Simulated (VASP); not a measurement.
# LaGa2 (P6/mmm) in VASP: single point with r2SCAN

Aim: the single point of LaGa2 with r2SCAN.

Program: VASP 6.6.1. These are calculated values, not measurements. Logs are shortened: lines on timing, memory, paths and dates and some standing lists are left out, and cuts for length are marked.

**1. The cell of the first run**

Symmetry: P6/mmm, No. 191, hexagonal system. The conventional cell has a = 4.293 Å, b = 4.293 Å, c = 4.491 Å, α = 90.00°, β = 90.00°, γ = 120.00°. Within 4.5 Å of La (site symmetry 6/mmm) lie 12 Ga at 3.34 Å and 8 La at 4.29 to 4.49 Å. Ga (site symmetry -6m2) has 3 Ga at 2.48 Å and 6 La at 3.34 Å within 3.4 Å.

**2. Single point, r2SCAN**

POSCAR reads:

```
LaGa2
1.0
    4.2934538649      0.0000000000      0.0000000000
   -2.1467269325      3.7182401170      0.0000000000
    0.0000000000      0.0000000000      4.4905920000
La Ga
1 2
Direct
    0.0000000000      0.0000000000      0.0000000000
    0.3333333333      0.6666666667      0.5000000000
    0.6666666667      0.3333333333      0.5000000000
```

INCAR.step1 reads:

```
SYSTEM = LaGa2
ALGO = Normal
EDIFF = 1E-4
ENCUT = 520
GGA = PE
ISMEAR = 0
LASPH = .TRUE.
LCHARG = .FALSE.
LREAL = .FALSE.
LWAVE = .TRUE.
NBANDS = 26
NELM = 100
PREC = Accurate
SIGMA = 0.1
```

INCAR.step2 reads:

```
SYSTEM = LaGa2
ALGO = Normal
EDIFF = 1E-6
ENCUT = 520
ISIF = 2
ISMEAR = 0
ISTART = 1
LASPH = .TRUE.
LCHARG = .TRUE.
LELF = .TRUE.
LMIXTAU = .TRUE.
LREAL = .FALSE.
LVHAR = .TRUE.
LWAVE = .FALSE.
METAGGA = R2SCAN
NBANDS = 26
NELM = 100
PREC = Accurate
SIGMA = 0.1
```

KPOINTS reads:

```
k-points
0
G
  12 12 10
  0 0 0
```

Potentials or basis: VASP PAW PBE potentials, release 64 (La, Ga_d).

Launch:

```sh
$ cat potpaw_PBE.64/La/POTCAR potpaw_PBE.64/Ga_d/POTCAR > POTCAR
$ cp INCAR.step1 INCAR
$ mpirun -np 1 vasp_std > vasp.out
$ cp INCAR.step2 INCAR
$ mpirun -np 1 vasp_std > vasp.out
```

OUTCAR:

```text
SYSTEM = LaGa2
   EDIFF = 1E-6
   ENCUT = 520
   ISIF = 2
   ISMEAR = 0
   ISTART = 1
   LASPH = .TRUE.
   LREAL = .FALSE.
   METAGGA = R2SCAN
   NELM = 100
   PREC = Accurate

 ion  position               nearest neighbor table
   1  0.000  0.000  0.000-
   2  0.333  0.667  0.500-   3 2.48   3 2.48   3 2.48
   3  0.667  0.333  0.500-   2 2.48   2 2.48   2 2.48

  LATTYP: Found a hexagonal cell.
 ALAT       =     4.2934538649
 C/A-ratio  =     1.0459159784

  Lattice vectors:

 A1 = (   4.2934538649,   0.0000000000,   0.0000000000)
 A2 = (  -2.1467269325,   3.7182401170,   0.0000000000)
 A3 = (   0.0000000000,   0.0000000000,   4.4905920000)

Analysis of symmetry for initial positions (statically):
=====================================================================
 Subroutine PRICEL returns:
 Original cell was already a primitive cell.

 Routine SETGRP: Setting up the symmetry group for a
 hexagonal supercell.

 Subroutine GETGRP returns: Found 24 space group operations
 (whereof 24 operations were pure point group operations)
 out of a pool of 24 trial point group operations.

The static configuration has the point symmetry D_6h.

Analysis of symmetry for dynamics (positions and initial velocities):
=====================================================================
 Subroutine PRICEL returns:
 Original cell was already a primitive cell.

 Routine SETGRP: Setting up the symmetry group for a
 hexagonal supercell.

 Subroutine GETGRP returns: Found 24 space group operations
 (whereof 24 operations were pure point group operations)
 out of a pool of 24 trial point group operations.

The dynamic configuration has the point symmetry D_6h.

 Subroutine INISYM returns: Found 24 space group operations
 (whereof 24 operations are pure point group operations),
 and found     1 'primitive' translations

----------------------------------------------------------------------------------------

                                     Primitive cell

  volume of cell :      71.6882

  direct lattice vectors                    reciprocal lattice vectors
     4.293453865  0.000000000  0.000000000     0.232912716  0.134472219  0.000000000
    -2.146726933  3.718240117  0.000000000     0.000000000  0.268944438  0.000000000
     0.000000000  0.000000000  4.490592000     0.000000000  0.000000000  0.222687788

  length of vectors
     4.293453865  4.293453865  4.490592000     0.268944438  0.268944438  0.222687788

  position of ions in fractional coordinates (direct lattice)
     0.000000000  0.000000000  0.000000000
     0.333333333  0.666666667  0.500000000
     0.666666667  0.333333333  0.500000000

  ion indices of the primitive-cell ions
   primitive index   ion index
                 1           1
                 2           2
                 3           3

----------------------------------------------------------------------------------------

 KPOINTS: k-points

Automatic generation of k-mesh.
 Grid dimensions read from file:
 generate k-points for:   12   12   10

 Generating k-lattice:

  Cartesian coordinates                     Fractional coordinates (reciprocal lattice)
     0.019409393  0.011206018  0.000000000     0.083333333  0.000000000  0.000000000
     0.000000000  0.022412037  0.000000000     0.000000000  0.083333333  0.000000000
     0.000000000  0.000000000  0.022268779     0.000000000  0.000000000  0.100000000

  Length of vectors
     0.022412037  0.022412037  0.022268779

  Shift w.r.t. Gamma in fractional coordinates (k-lattice)
     0.000000000  0.000000000  0.000000000

 Subroutine IBZKPT returns following result:
 ===========================================

 Found    114 irreducible k-points:

 Following reciprocal coordinates:
            Coordinates               Weight
  0.000000  0.000000  0.000000      1.000000
  0.083333  0.000000  0.000000      6.000000
  0.166667  0.000000  0.000000      6.000000
  0.250000  0.000000  0.000000      6.000000
  0.333333  0.000000  0.000000      6.000000
  0.416667  0.000000  0.000000      6.000000
[... 16 lines left out ...]
  0.250000  0.000000  0.100000     12.000000
  0.333333  0.000000  0.100000     12.000000
 [... further k-points ...]
   k-points           NKPTS =    114   k-points in BZ     NKDIM =    114   number of bands    NBANDS=     26
   number of dos      NEDOS =    301   number of ions     NIONS =      3
   total plane-waves  NPLWV =  36864
   dimension x,y,z NGX =    32 NGY =   32 NGZ =   36
   dimension x,y,z NGXF=    64 NGYF=   64 NGZF=   72
   ions per type =               1   2
   NGX,Y,Z   is equivalent  to a cutoff of  12.39, 12.39, 13.33 a.u.
   NGXF,Y,Z  is equivalent  to a cutoff of  24.78, 24.78, 26.66 a.u.
 SYSTEM =  LaGa2
   PREC   = accura    normal or accurate (medium, high low for compatibility)
   ISTART =      1    job   : 0-new  1-cont  2-samecut
   ICHARG =      0    charge: 1-file 2-atom 10-const
   ISPIN  =      1    spin polarized calculation?
   LNONCOLLINEAR =      F non collinear calculations
   LSORBIT =      F    spin-orbit coupling
   LASPH  =      T    aspherical Exc in radial PAW
   ENCUT  =  520.0 eV  38.22 Ry    6.18 a.u.   7.98  7.98  8.35*2*pi/ulx,y,z
   NELM   =    100;   NELMIN=  2; NELMDL=  0     # of ELM steps
   EDIFF  = 0.1E-05   stopping-criterion for ELM
   LREAL  =      F    real-space projection
   EDIFFG = 0.1E-04   stopping-criterion for IOM
   NSW    =      0    number of steps for IOM
   IBRION =     -1    ionic relax: 0-MD 1-quasi-New 2-CG
   NFREE  =      0    steps in history (QN), initial steepest desc. (CG)
   ISIF   =      2    stress and relaxation
   ISYM   =      2    0-nonsym 1-usesym 2-fastsym
   POTIM  = 0.5000    time-step for ionic-motion
   TEBEG  =    0.0;   TEEND  =   0.0 temperature during run
   PSTRESS=    0.0 pullay stress
   NELECT =      37.0000    total number of electrons
   NUPDOWN=      -1.0000    fix difference up-down
   EMIN   =  10.00;   EMAX   =-10.00  energy-range for DOS
   EFERMI =   0.00;   METHOD = LEGACY
   ISMEAR =     0;   SIGMA  =   0.10  broadening in eV -4-tet -1-fermi 0-gaus
   EFERMI_NEDOS =   21; number of points for ismear=-14 and -15
   IALGO  =     38    algorithm
   IMIX   =      4    mixing-type and parameters
     AMIX     =   0.40;   BMIX     =  1.00
     AMIX_MAG =   1.60;   BMIX_MAG =  1.00
  volume/ion in A,a.u.               =      23.90       161.26
  Fermi-wavevector in a.u.,A,eV,Ry     =   1.313186  2.481561 23.462656  1.724457
  Thomas-Fermi vector in A             =   2.443526
   LORBIT       =      0    0 simple, 1 ext, 2 COOP (PROOUT), +10 PAW based schemes
   METAGGA = R2SCAN    functional components
   LHFCALC =     F    Hartree Fock is set to
   AEXX    =    0.0000 exact exchange contribution
   IVDW    =     0    specifies the selected vdW correction
   LEPSILON=     F    determine dielectric tensor
   LRPA    =     F    only Hartree local field effects (RPA)
 non-spin polarized calculation
 Gauss-broadening in eV      SIGMA  =   0.10
  energy-cutoff  :      520.00
  volume of cell :       71.69
 maximum number of plane-waves:      1949
 NGX is ok and might be reduce to    32
   NGX = 15   NGY = 15   NGZ = 17

 number of electron      37.0000004 magnetization

 Free energy of the ion-electron system (eV)
  ---------------------------------------------------
  ext. energy  EPLUGINS =         0.00000000
  ---------------------------------------------------
  free energy    TOTEN  =       -55.10889623 eV

  energy without entropy =      -55.10292852  energy(sigma->0) =      -55.10591237

 E-fermi :   6.6191     XC(G=0): -11.2505

 val. band max:        6.6163178111   @ k =   0.1667   0.1667   0.4000
 cond. band min:       6.6290824001   @ k =   0.2500   0.0000   0.0000
 fundamental gap:      0.0127645890
 Fermi energy:         6.6191129815

 k-point     1 :       0.0000    0.0000    0.0000
  band No.  band energies     occupation
      1     -27.1688      2.00000
      2     -10.4833      2.00000
      3     -10.2692      2.00000
      4     -10.2691      2.00000
      5      -8.3863      2.00000
      6      -8.3137      2.00000
[... 18 lines left out ...]
     25       9.3585      0.00000
     26       9.5496      0.00000

 k-point     2 :       0.0833    0.0000    0.0000
  band No.  band energies     occupation
      1     -27.1669      2.00000
      2     -10.4812      2.00000
      3     -10.2971      2.00000
      4     -10.2740      2.00000
      5      -8.3872      2.00000
      6      -8.3334      2.00000
[... 18 lines left out ...]
     25       9.3561      0.00000
     26       9.4504      0.00000

 k-point     3 :       0.1667    0.0000    0.0000
  band No.  band energies     occupation
      1     -27.1618      2.00000
      2     -10.4755      2.00000
      3     -10.3719      2.00000
      4     -10.2873      2.00000
      5      -8.4012      2.00000
      6      -8.3739      2.00000
[... 18 lines left out ...]
     25       9.3446      0.00000
     26       9.3582      0.00000

 k-point     4 :       0.2500    0.0000    0.0000
  band No.  band energies     occupation
      1     -27.1549      2.00000
      2     -10.4705      2.00000
      3     -10.4679      2.00000
      4     -10.3055      2.00000
      5      -8.4368      2.00000
      6      -8.4146      2.00000
[... 18 lines left out ...]
     25       9.2899      0.00000
     26       9.3829      0.00000

 k-point     5 :       0.3333    0.0000    0.0000
  band No.  band energies     occupation
      1     -27.1479      2.00000
      2     -10.5654      2.00000
      3     -10.4605      2.00000
      4     -10.3236      2.00000
      5      -8.4724      2.00000
      6      -8.4469      2.00000
[... 18 lines left out ...]
     25       9.2644      0.00000
     26       9.4374      0.00000

 k-point     6 :       0.4167    0.0000    0.0000
  band No.  band energies     occupation
      1     -27.1428      2.00000
      2     -10.6329      2.00000
      3     -10.4553      2.00000
      4     -10.3368      2.00000
      5      -8.4968      2.00000
      6      -8.4673      2.00000
[... 427 lines left out ...]
 k-point    21 :       0.0833    0.0000    0.1000
  band No.  band energies     occupation
      1     -27.1660      2.00000
      2     -10.5087      2.00000
      3     -10.2947      2.00000
      4     -10.2724      2.00000
      5      -8.3856      2.00000
      6      -8.3336      2.00000
[... 18 lines left out ...]
     25       9.3577      0.00000
     26       9.4262      0.00000

 k-point    22 :       0.1667    0.0000    0.1000
  band No.  band energies     occupation
      1     -27.1610      2.00000
      2     -10.5015      2.00000
      3     -10.3678      2.00000
      4     -10.2862      2.00000
      5      -8.4011      2.00000
      6      -8.3744      2.00000
[... 18 lines left out ...]
     25       9.3285      0.00000
     26       9.3626      0.00000

 k-point    23 :       0.2500    0.0000    0.1000
  band No.  band energies     occupation
      1     -27.1540      2.00000
      2     -10.4951      2.00000
      3     -10.4612      2.00000
      4     -10.3050      2.00000
      5      -8.4368      2.00000
      6      -8.4152      2.00000
[... 18 lines left out ...]
     25       9.2793      0.00000
     26       9.3788      0.00000

 k-point    24 :       0.3333    0.0000    0.1000
  band No.  band energies     occupation
      1     -27.1471      2.00000
      2     -10.5614      2.00000
      3     -10.4787      2.00000
      4     -10.3237      2.00000
      5      -8.4716      2.00000
      6      -8.4474      2.00000
[... 18 lines left out ...]
     25       9.2564      0.00000
     26       9.3726      0.00000

 [... further k-points ...]

------------------------ aborting loop because EDIFF is reached ----------------------------------------

  FORCE on cell =-STRESS in cart. coord.  units (eV):
  Direction    XX          YY          ZZ          XY          YZ          ZX
  --------------------------------------------------------------------------------------
  -------------------------------------------------------------------------------------
  Total       -0.0293322     -0.0293322     -0.1032897      0.0000000     -0.0000000      0.0000000
  in kB       -0.6555524     -0.6555524     -2.3084456      0.0000000     -0.0000000      0.0000000
  external PRESSURE =      -1.2065168 kB  Pullay stress =       0.0000000 kB

 VOLUME and BASIS-vectors are now :
 -----------------------------------------------------------------------------
  energy-cutoff  :      520.00
  volume of cell :       71.69
      direct lattice vectors                 reciprocal lattice vectors
     4.293453865  0.000000000  0.000000000     0.232912716  0.134472219  0.000000000
    -2.146726933  3.718240117  0.000000000     0.000000000  0.268944438  0.000000000
     0.000000000  0.000000000  4.490592000     0.000000000  0.000000000  0.222687788

 POSITION                                       TOTAL-FORCE (eV/Angst)
 -----------------------------------------------------------------------------------
      0.00000      0.00000      0.00000         0.000000      0.000000      0.000000
     -0.00000      2.47883      2.24530         0.000000     -0.000000      0.000000
      2.14673      1.23941      2.24530        -0.000000     -0.000000     -0.000000
 -----------------------------------------------------------------------------------
    total drift:                                0.000000      0.000000     -0.000000

  FREE ENERGIE OF THE ION-ELECTRON SYSTEM (eV)
  ---------------------------------------------------
  free  energy   TOTEN  =       -55.1088962251 eV

  energy  without entropy=      -55.1029285169  energy(sigma->0) =      -55.10591237
```

Run time: 13 min. Hardware: 1 thread of Intel Xeon Platinum 8488C (Sapphire Rapids), shared host; peak memory 0.36 GiB.

What came out:

| Quantity | Value |
| --- | --- |
| Free energy | -55.1089 eV |
| Pressure | -0.1 GPa |
| Band gap on the k mesh | zero (an odd number of electrons rules out a gap without spin polarisation) |

Levels at points of the mesh, in eV from the Fermi level:
```
           k point  band 16  band 17  band 18  band 19  band 20  band 21  band 22  band 23
(0.00, 0.00, 0.00)    -0.63    -0.63    -0.31    -0.15     0.67     2.17     2.17     2.45
(0.50, 0.00, 0.00)    -6.18    -1.05    -1.04    -0.58     1.68     2.26     2.43     2.61
(0.00, 0.00, 0.50)    -3.58     0.34     0.34     1.14     1.14     1.90     1.90     1.91
(0.50, 0.00, 0.50)    -5.14    -2.06    -1.45    -0.38     1.77     2.44     2.48     2.54
```

Caveat: the PAW data sets were made with another functional, which shifts forces and pressure a little; spin-orbit coupling is left out, which moves the levels of the heavy elements.
